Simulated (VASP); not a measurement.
# ZrHg (P4/mmm) in VASP: notebook

The runs below take ZrHg through electric field gradients, single point, with PBEsol.

All numbers are computed with VASP 6.6.1; they aren't measurements. Logs are shortened: lines on timing, memory, paths and dates and some standing lists are left out, and cuts for length are marked.

## 1. The cell of the first run

Symmetry: P4/mmm, No. 123, tetragonal system. The conventional cell has a = 3.157 Å, b = 3.157 Å, c = 4.184 Å, α = 90.00°, β = 90.00°, γ = 90.00°. Within 4.0 Å of Zr (site symmetry 4/mmm) lie 8 Hg at 3.06 Å and 4 Zr at 3.16 Å. Hg (site symmetry 4/mmm) has 8 Zr at 3.06 Å and 4 Hg at 3.16 Å within 4.0 Å.

## 2. Electric field gradients, PBEsol (20.86 Å³/atom)

INCAR reads:

```
SYSTEM = ZrHg
PREC = Accurate
ENCUT = 520
EDIFF = 1E-8
ISMEAR = -1
SIGMA = 0.03
LREAL = .False.
LASPH = .True.
NELM = 80
ALGO = Normal
ISIF = 2
LWAVE = .False.
LCHARG = .False.
GGA = PS
LEFG = .True.
NBANDS = 19
```

KPOINTS reads:

```
regular mesh
0
Gamma
  13 13 10
  0 0 0
```

POSCAR reads:

```
ZrHg
1.0
    3.1574552263      0.0000000000      0.0000000000
    0.0000000000      3.1574552263      0.0000000000
    0.0000000000      0.0000000000      4.1838539224
Zr Hg
1 1
Direct
    0.5000000000      0.5000000000      0.5000000000
    0.0000000000      0.0000000000      0.0000000000
```

Potentials or basis: VASP PAW PBE potentials, release 64 (Zr_sv, Hg).

Started as:

```
$ cat potpaw_PBE.64/Zr_sv/POTCAR potpaw_PBE.64/Hg/POTCAR > POTCAR
$ mpirun -np 1 vasp_std > vasp.out
```

OUTCAR:

```text
SYSTEM = ZrHg
   PREC = Accurate
   ENCUT = 520
   EDIFF = 1E-8
   ISMEAR = -1
   LREAL = .False.
   LASPH = .True.
   NELM = 80
   ISIF = 2
   GGA = PS

 ion  position               nearest neighbor table
   1  0.500  0.500  0.500-   2 3.06   2 3.06   2 3.06   2 3.06   2 3.06   2 3.06   2 3.06   2 3.06

   2  0.000  0.000  0.000-   1 3.06   1 3.06   1 3.06   1 3.06   1 3.06   1 3.06   1 3.06   1 3.06

  LATTYP: Found a simple tetragonal cell.
 ALAT       =     3.1574552263
 C/A-ratio  =     1.3250714967

  Lattice vectors:

 A1 = (   3.1574552263,   0.0000000000,   0.0000000000)
 A2 = (   0.0000000000,   3.1574552263,   0.0000000000)
 A3 = (   0.0000000000,   0.0000000000,   4.1838539224)

Analysis of symmetry for initial positions (statically):
=====================================================================
 Subroutine PRICEL returns:
 Original cell was already a primitive cell.

 Routine SETGRP: Setting up the symmetry group for a
 simple tetragonal supercell.

 Subroutine GETGRP returns: Found 16 space group operations
 (whereof 16 operations were pure point group operations)
 out of a pool of 16 trial point group operations.

The static configuration has the point symmetry D_4h.

Analysis of symmetry for dynamics (positions and initial velocities):
=====================================================================
 Subroutine PRICEL returns:
 Original cell was already a primitive cell.

 Routine SETGRP: Setting up the symmetry group for a
 simple tetragonal supercell.

 Subroutine GETGRP returns: Found 16 space group operations
 (whereof 16 operations were pure point group operations)
 out of a pool of 16 trial point group operations.

The dynamic configuration has the point symmetry D_4h.

 Subroutine INISYM returns: Found 16 space group operations
 (whereof 16 operations are pure point group operations),
 and found     1 'primitive' translations

----------------------------------------------------------------------------------------

                                     Primitive cell

  volume of cell :      41.7110

  direct lattice vectors                    reciprocal lattice vectors
     3.157455226  0.000000000  0.000000000     0.316710746  0.000000000  0.000000000
     0.000000000  3.157455226  0.000000000     0.000000000  0.316710746  0.000000000
     0.000000000  0.000000000  4.183853922     0.000000000  0.000000000  0.239014081

  length of vectors
     3.157455226  3.157455226  4.183853922     0.316710746  0.316710746  0.239014081

  position of ions in fractional coordinates (direct lattice)
     0.500000000  0.500000000  0.500000000
     0.000000000  0.000000000  0.000000000

  ion indices of the primitive-cell ions
   primitive index   ion index
                 1           1
                 2           2

----------------------------------------------------------------------------------------

 KPOINTS: regular mesh

Automatic generation of k-mesh.
 Grid dimensions read from file:
 generate k-points for:   13   13   10

 Generating k-lattice:

  Cartesian coordinates                     Fractional coordinates (reciprocal lattice)
     0.024362365  0.000000000  0.000000000     0.076923077  0.000000000  0.000000000
     0.000000000  0.024362365  0.000000000     0.000000000  0.076923077  0.000000000
     0.000000000  0.000000000  0.023901408     0.000000000  0.000000000  0.100000000

  Length of vectors
     0.024362365  0.024362365  0.023901408

  Shift w.r.t. Gamma in fractional coordinates (k-lattice)
     0.000000000  0.000000000  0.000000000

 Subroutine IBZKPT returns following result:
 ===========================================

 Found    168 irreducible k-points:

 Following reciprocal coordinates:
            Coordinates               Weight
  0.000000  0.000000  0.000000      1.000000
  0.076923  0.000000  0.000000      4.000000
  0.153846  0.000000  0.000000      4.000000
  0.230769  0.000000  0.000000      4.000000
  0.307692  0.000000  0.000000      4.000000
  0.384615  0.000000  0.000000      4.000000
[... 16 lines left out ...]
  0.307692  0.307692  0.000000      4.000000
  0.384615  0.307692  0.000000      8.000000
 [... further k-points ...]
   k-points           NKPTS =    168   k-points in BZ     NKDIM =    168   number of bands    NBANDS=     19
   number of dos      NEDOS =    301   number of ions     NIONS =      2
   total plane-waves  NPLWV =  18432
   dimension x,y,z NGX =    24 NGY =   24 NGZ =   32
   dimension x,y,z NGXF=    48 NGYF=   48 NGZF=   64
   ions per type =               1   1
   NGX,Y,Z   is equivalent  to a cutoff of  12.64, 12.64, 12.72 a.u.
   NGXF,Y,Z  is equivalent  to a cutoff of  25.27, 25.27, 25.43 a.u.
 SYSTEM =  ZrHg
   PREC   = accura    normal or accurate (medium, high low for compatibility)
   ISTART =      0    job   : 0-new  1-cont  2-samecut
   ICHARG =      2    charge: 1-file 2-atom 10-const
   ISPIN  =      1    spin polarized calculation?
   LNONCOLLINEAR =      F non collinear calculations
   LSORBIT =      F    spin-orbit coupling
   LASPH  =      T    aspherical Exc in radial PAW
   ENCUT  =  520.0 eV  38.22 Ry    6.18 a.u.   5.87  5.87  7.78*2*pi/ulx,y,z
   NELM   =     80;   NELMIN=  2; NELMDL= -5     # of ELM steps
   EDIFF  = 0.1E-07   stopping-criterion for ELM
   LREAL  =      F    real-space projection
   EDIFFG = 0.1E-06   stopping-criterion for IOM
   NSW    =      0    number of steps for IOM
   IBRION =     -1    ionic relax: 0-MD 1-quasi-New 2-CG
   NFREE  =      0    steps in history (QN), initial steepest desc. (CG)
   ISIF   =      2    stress and relaxation
   ISYM   =      2    0-nonsym 1-usesym 2-fastsym
   POTIM  = 0.5000    time-step for ionic-motion
   TEBEG  =    0.0;   TEEND  =   0.0 temperature during run
   PSTRESS=    0.0 pullay stress
   NELECT =      24.0000    total number of electrons
   NUPDOWN=      -1.0000    fix difference up-down
   EMIN   =  10.00;   EMAX   =-10.00  energy-range for DOS
   EFERMI =   0.00;   METHOD = LEGACY
   ISMEAR =    -1;   SIGMA  =   0.03  broadening in eV -4-tet -1-fermi 0-gaus
   EFERMI_NEDOS =   21; number of points for ismear=-14 and -15
   IALGO  =     38    algorithm
   IMIX   =      4    mixing-type and parameters
     AMIX     =   0.40;   BMIX     =  1.00
     AMIX_MAG =   1.60;   BMIX_MAG =  1.00
  volume/ion in A,a.u.               =      20.86       140.74
  Fermi-wavevector in a.u.,A,eV,Ry     =   1.361638  2.573122 25.225985  1.854058
  Thomas-Fermi vector in A             =   2.488197
   LORBIT       =      0    0 simple, 1 ext, 2 COOP (PROOUT), +10 PAW based schemes
   GGA     = PS    functional components
   LHFCALC =     F    Hartree Fock is set to
   AEXX    =    0.0000 exact exchange contribution
   IVDW    =     0    specifies the selected vdW correction
   LEPSILON=     F    determine dielectric tensor
   LRPA    =     F    only Hartree local field effects (RPA)
 non-spin polarized calculation
  energy-cutoff  :      520.00
  volume of cell :       41.71
 maximum number of plane-waves:      1144
 NGX is ok and might be reduce to    24
   NGX = 11   NGY = 11   NGZ = 15

 number of electron      24.0000002 magnetization

 Free energy of the ion-electron system (eV)
  ---------------------------------------------------
  ext. energy  EPLUGINS =         0.00000000
  ---------------------------------------------------
  free energy    TOTEN  =       -10.24865813 eV

  energy without entropy =      -10.24186821  energy(sigma->0) =      -10.24526317

 E-fermi :   6.9614     XC(G=0): -11.7640

 val. band max:        6.9612629982   @ k =   0.3077   0.2308   0.2000
 cond. band min:       6.9615780042   @ k =   0.3077   0.1538   0.0000
 fundamental gap:      0.0003150060
 Fermi energy:         6.9614382357

 k-point     1 :       0.0000    0.0000    0.0000
  band No.  band energies     occupation
      1     -41.9017      2.00000
      2     -20.0693      2.00000
      3     -19.6114      2.00000
      4     -19.6114      2.00000
      5      -1.8753      2.00000
      6      -1.2290      2.00000
[... 11 lines left out ...]
     18      14.7157      0.00000
     19      15.4378      0.00000

 k-point     2 :       0.0769    0.0000    0.0000
  band No.  band energies     occupation
      1     -41.8984      2.00000
      2     -20.0658      2.00000
      3     -19.6478      2.00000
      4     -19.6084      2.00000
      5      -1.7627      2.00000
      6      -1.1818      2.00000
[... 11 lines left out ...]
     18      15.0500      0.00000
     19      15.9985      0.00000

 k-point     3 :       0.1538    0.0000    0.0000
  band No.  band energies     occupation
      1     -41.8894      2.00000
      2     -20.0561      2.00000
      3     -19.7477      2.00000
      4     -19.6001      2.00000
      5      -1.4798      2.00000
      6      -1.0018      2.00000
[... 11 lines left out ...]
     18      15.8668      0.00000
     19      16.2803      0.00000

 k-point     4 :       0.2308    0.0000    0.0000
  band No.  band energies     occupation
      1     -41.8767      2.00000
      2     -20.0424      2.00000
      3     -19.8858      2.00000
      4     -19.5885      2.00000
      5      -1.2369      2.00000
      6      -0.5949      2.00000
[... 11 lines left out ...]
     18      16.1646      0.00000
     19      16.9456      0.00000

 k-point     5 :       0.3077    0.0000    0.0000
  band No.  band energies     occupation
      1     -41.8632      2.00000
      2     -20.0291      2.00000
      3     -20.0278      2.00000
      4     -19.5761      2.00000
      5      -1.0995      2.00000
      6      -0.4553      2.00000
[... 11 lines left out ...]
     18      15.7853      0.00000
     19      18.1958      0.00000
[... 334 lines left out ...]
      2     -20.1069      2.00000
      3     -19.9841      2.00000
      4     -19.8233      2.00000
      5      -0.6962      2.00000
      6      -0.6731      2.00000
[... 11 lines left out ...]
     18      15.5623      0.00000
     19      16.8537      0.00000

 k-point    22 :       0.4615    0.2308    0.0000
  band No.  band energies     occupation
      1     -41.8217      2.00000
      2     -20.1697      2.00000
      3     -19.9766      2.00000
      4     -19.8155      2.00000
      5      -0.7456      2.00000
      6      -0.7338      2.00000
[... 11 lines left out ...]
     18      16.1309      0.00000
     19      16.5630      0.00000

 k-point    23 :       0.3077    0.3077    0.0000
  band No.  band energies     occupation
      1     -41.8258      2.00000
      2     -19.9841      2.00000
      3     -19.9807      2.00000
      4     -19.9647      2.00000
      5      -0.7805      2.00000
      6      -0.6488      2.00000
[... 11 lines left out ...]
     18      15.1287      0.00000
     19      16.9315      0.00000

 k-point    24 :       0.3846    0.3077    0.0000
  band No.  band energies     occupation
      1     -41.8149      2.00000
      2     -20.0861      2.00000
      3     -19.9669      2.00000
      4     -19.9581      2.00000
      5      -0.9174      2.00000
      6      -0.7422      2.00000
[... 11 lines left out ...]
     18      15.2131      0.00000
     19      16.3951      0.00000

 [... further k-points ...]
[... 5 lines left out ...]
  --------------------------------------------------------------------------------------
  -------------------------------------------------------------------------------------
  Total       -0.4702516     -0.4702516     -0.1526727      0.0000000     -0.0000000      0.0000000
  in kB      -18.0630045    -18.0630045     -5.8643646      0.0000000     -0.0000000      0.0000000
  external PRESSURE =     -13.9967912 kB  Pullay stress =       0.0000000 kB

 VOLUME and BASIS-vectors are now :
 -----------------------------------------------------------------------------
  energy-cutoff  :      520.00
  volume of cell :       41.71
      direct lattice vectors                 reciprocal lattice vectors
     3.157455226  0.000000000  0.000000000     0.316710746  0.000000000  0.000000000
     0.000000000  3.157455226  0.000000000     0.000000000  0.316710746  0.000000000
     0.000000000  0.000000000  4.183853922     0.000000000  0.000000000  0.239014081

 POSITION                                       TOTAL-FORCE (eV/Angst)
 -----------------------------------------------------------------------------------
      1.57873      1.57873      2.09193         0.000000      0.000000      0.000000
      0.00000      0.00000      0.00000         0.000000      0.000000      0.000000
 -----------------------------------------------------------------------------------
    total drift:                                0.000000      0.000000     -0.000000

  FREE ENERGIE OF THE ION-ELECTRON SYSTEM (eV)
  ---------------------------------------------------
  free  energy   TOTEN  =       -10.2486581345 eV

  energy  without entropy=      -10.2418682095  energy(sigma->0) =      -10.24526317

 Electric field gradients (V/A^2)
---------------------------------------------------------------------
 ion       V_xx      V_yy      V_zz      V_xy      V_xz      V_yz
---------------------------------------------------------------------
   1     -13.979   -13.979    27.958    -0.000    -0.000     0.000
   2     127.822   127.822  -255.644     0.000    -0.000    -0.000
---------------------------------------------------------------------

 Electric field gradients after diagonalization (V/A^2)
 (convention: |V_zz| > |V_xx| > |V_yy|)
----------------------------------------------------------------------
 ion       V_xx      V_yy      V_zz     asymmetry (V_yy - V_xx)/ V_zz
----------------------------------------------------------------------
   1     -13.979   -13.979    27.958       0.000
   2     127.822   127.822  -255.644       0.000
----------------------------------------------------------------------

           NMR quadrupolar parameters

 Cq : quadrupolar parameter    Cq=e*Q*V_zz/h
 eta: asymmetry parameters     (V_yy - V_xx)/ V_zz
 Q  : nuclear electric quadrupole moment in mb (millibarn)
----------------------------------------------------------------------
 ion       Cq(MHz)       eta       Q (mb)
----------------------------------------------------------------------
   1       0.068       0.000       1.000
   2      -0.618       0.000       1.000
----------------------------------------------------------------------
```

It took 55 s on 1 thread of Intel Xeon 6975P-C (Granite Rapids), shared host; peak memory 0.25 GiB.

Results:

* Free energy: -10.2487 eV
* Pressure: -1.4 GPa
* Band gap on the k mesh: zero (bands 12 and 13 overlap by 1.36 eV)
* Largest electric field gradient by atom: Zr +28.0; Hg -255.6 V/Å²

Stress tensor (GPa, compression positive):
```
-1.81  0.00  0.00
 0.00 -1.81  0.00
 0.00  0.00 -0.59
```

Electric field gradients, principal values (V/Å²):
```tsv
atom	least	middle	greatest (by size)
1 Zr	-13.979	-13.979	27.958
2 Hg	127.822	127.822	-255.644
```

Caveat: without QUAD_EFG the Cq values of the log hold for a quadrupole moment of 1 mb, not for the nuclei; the PAW data sets were made with another functional, which shifts forces and pressure a little; spin-orbit coupling is left out, which moves the levels of the heavy elements.

(Continued in part 2 of 2.)
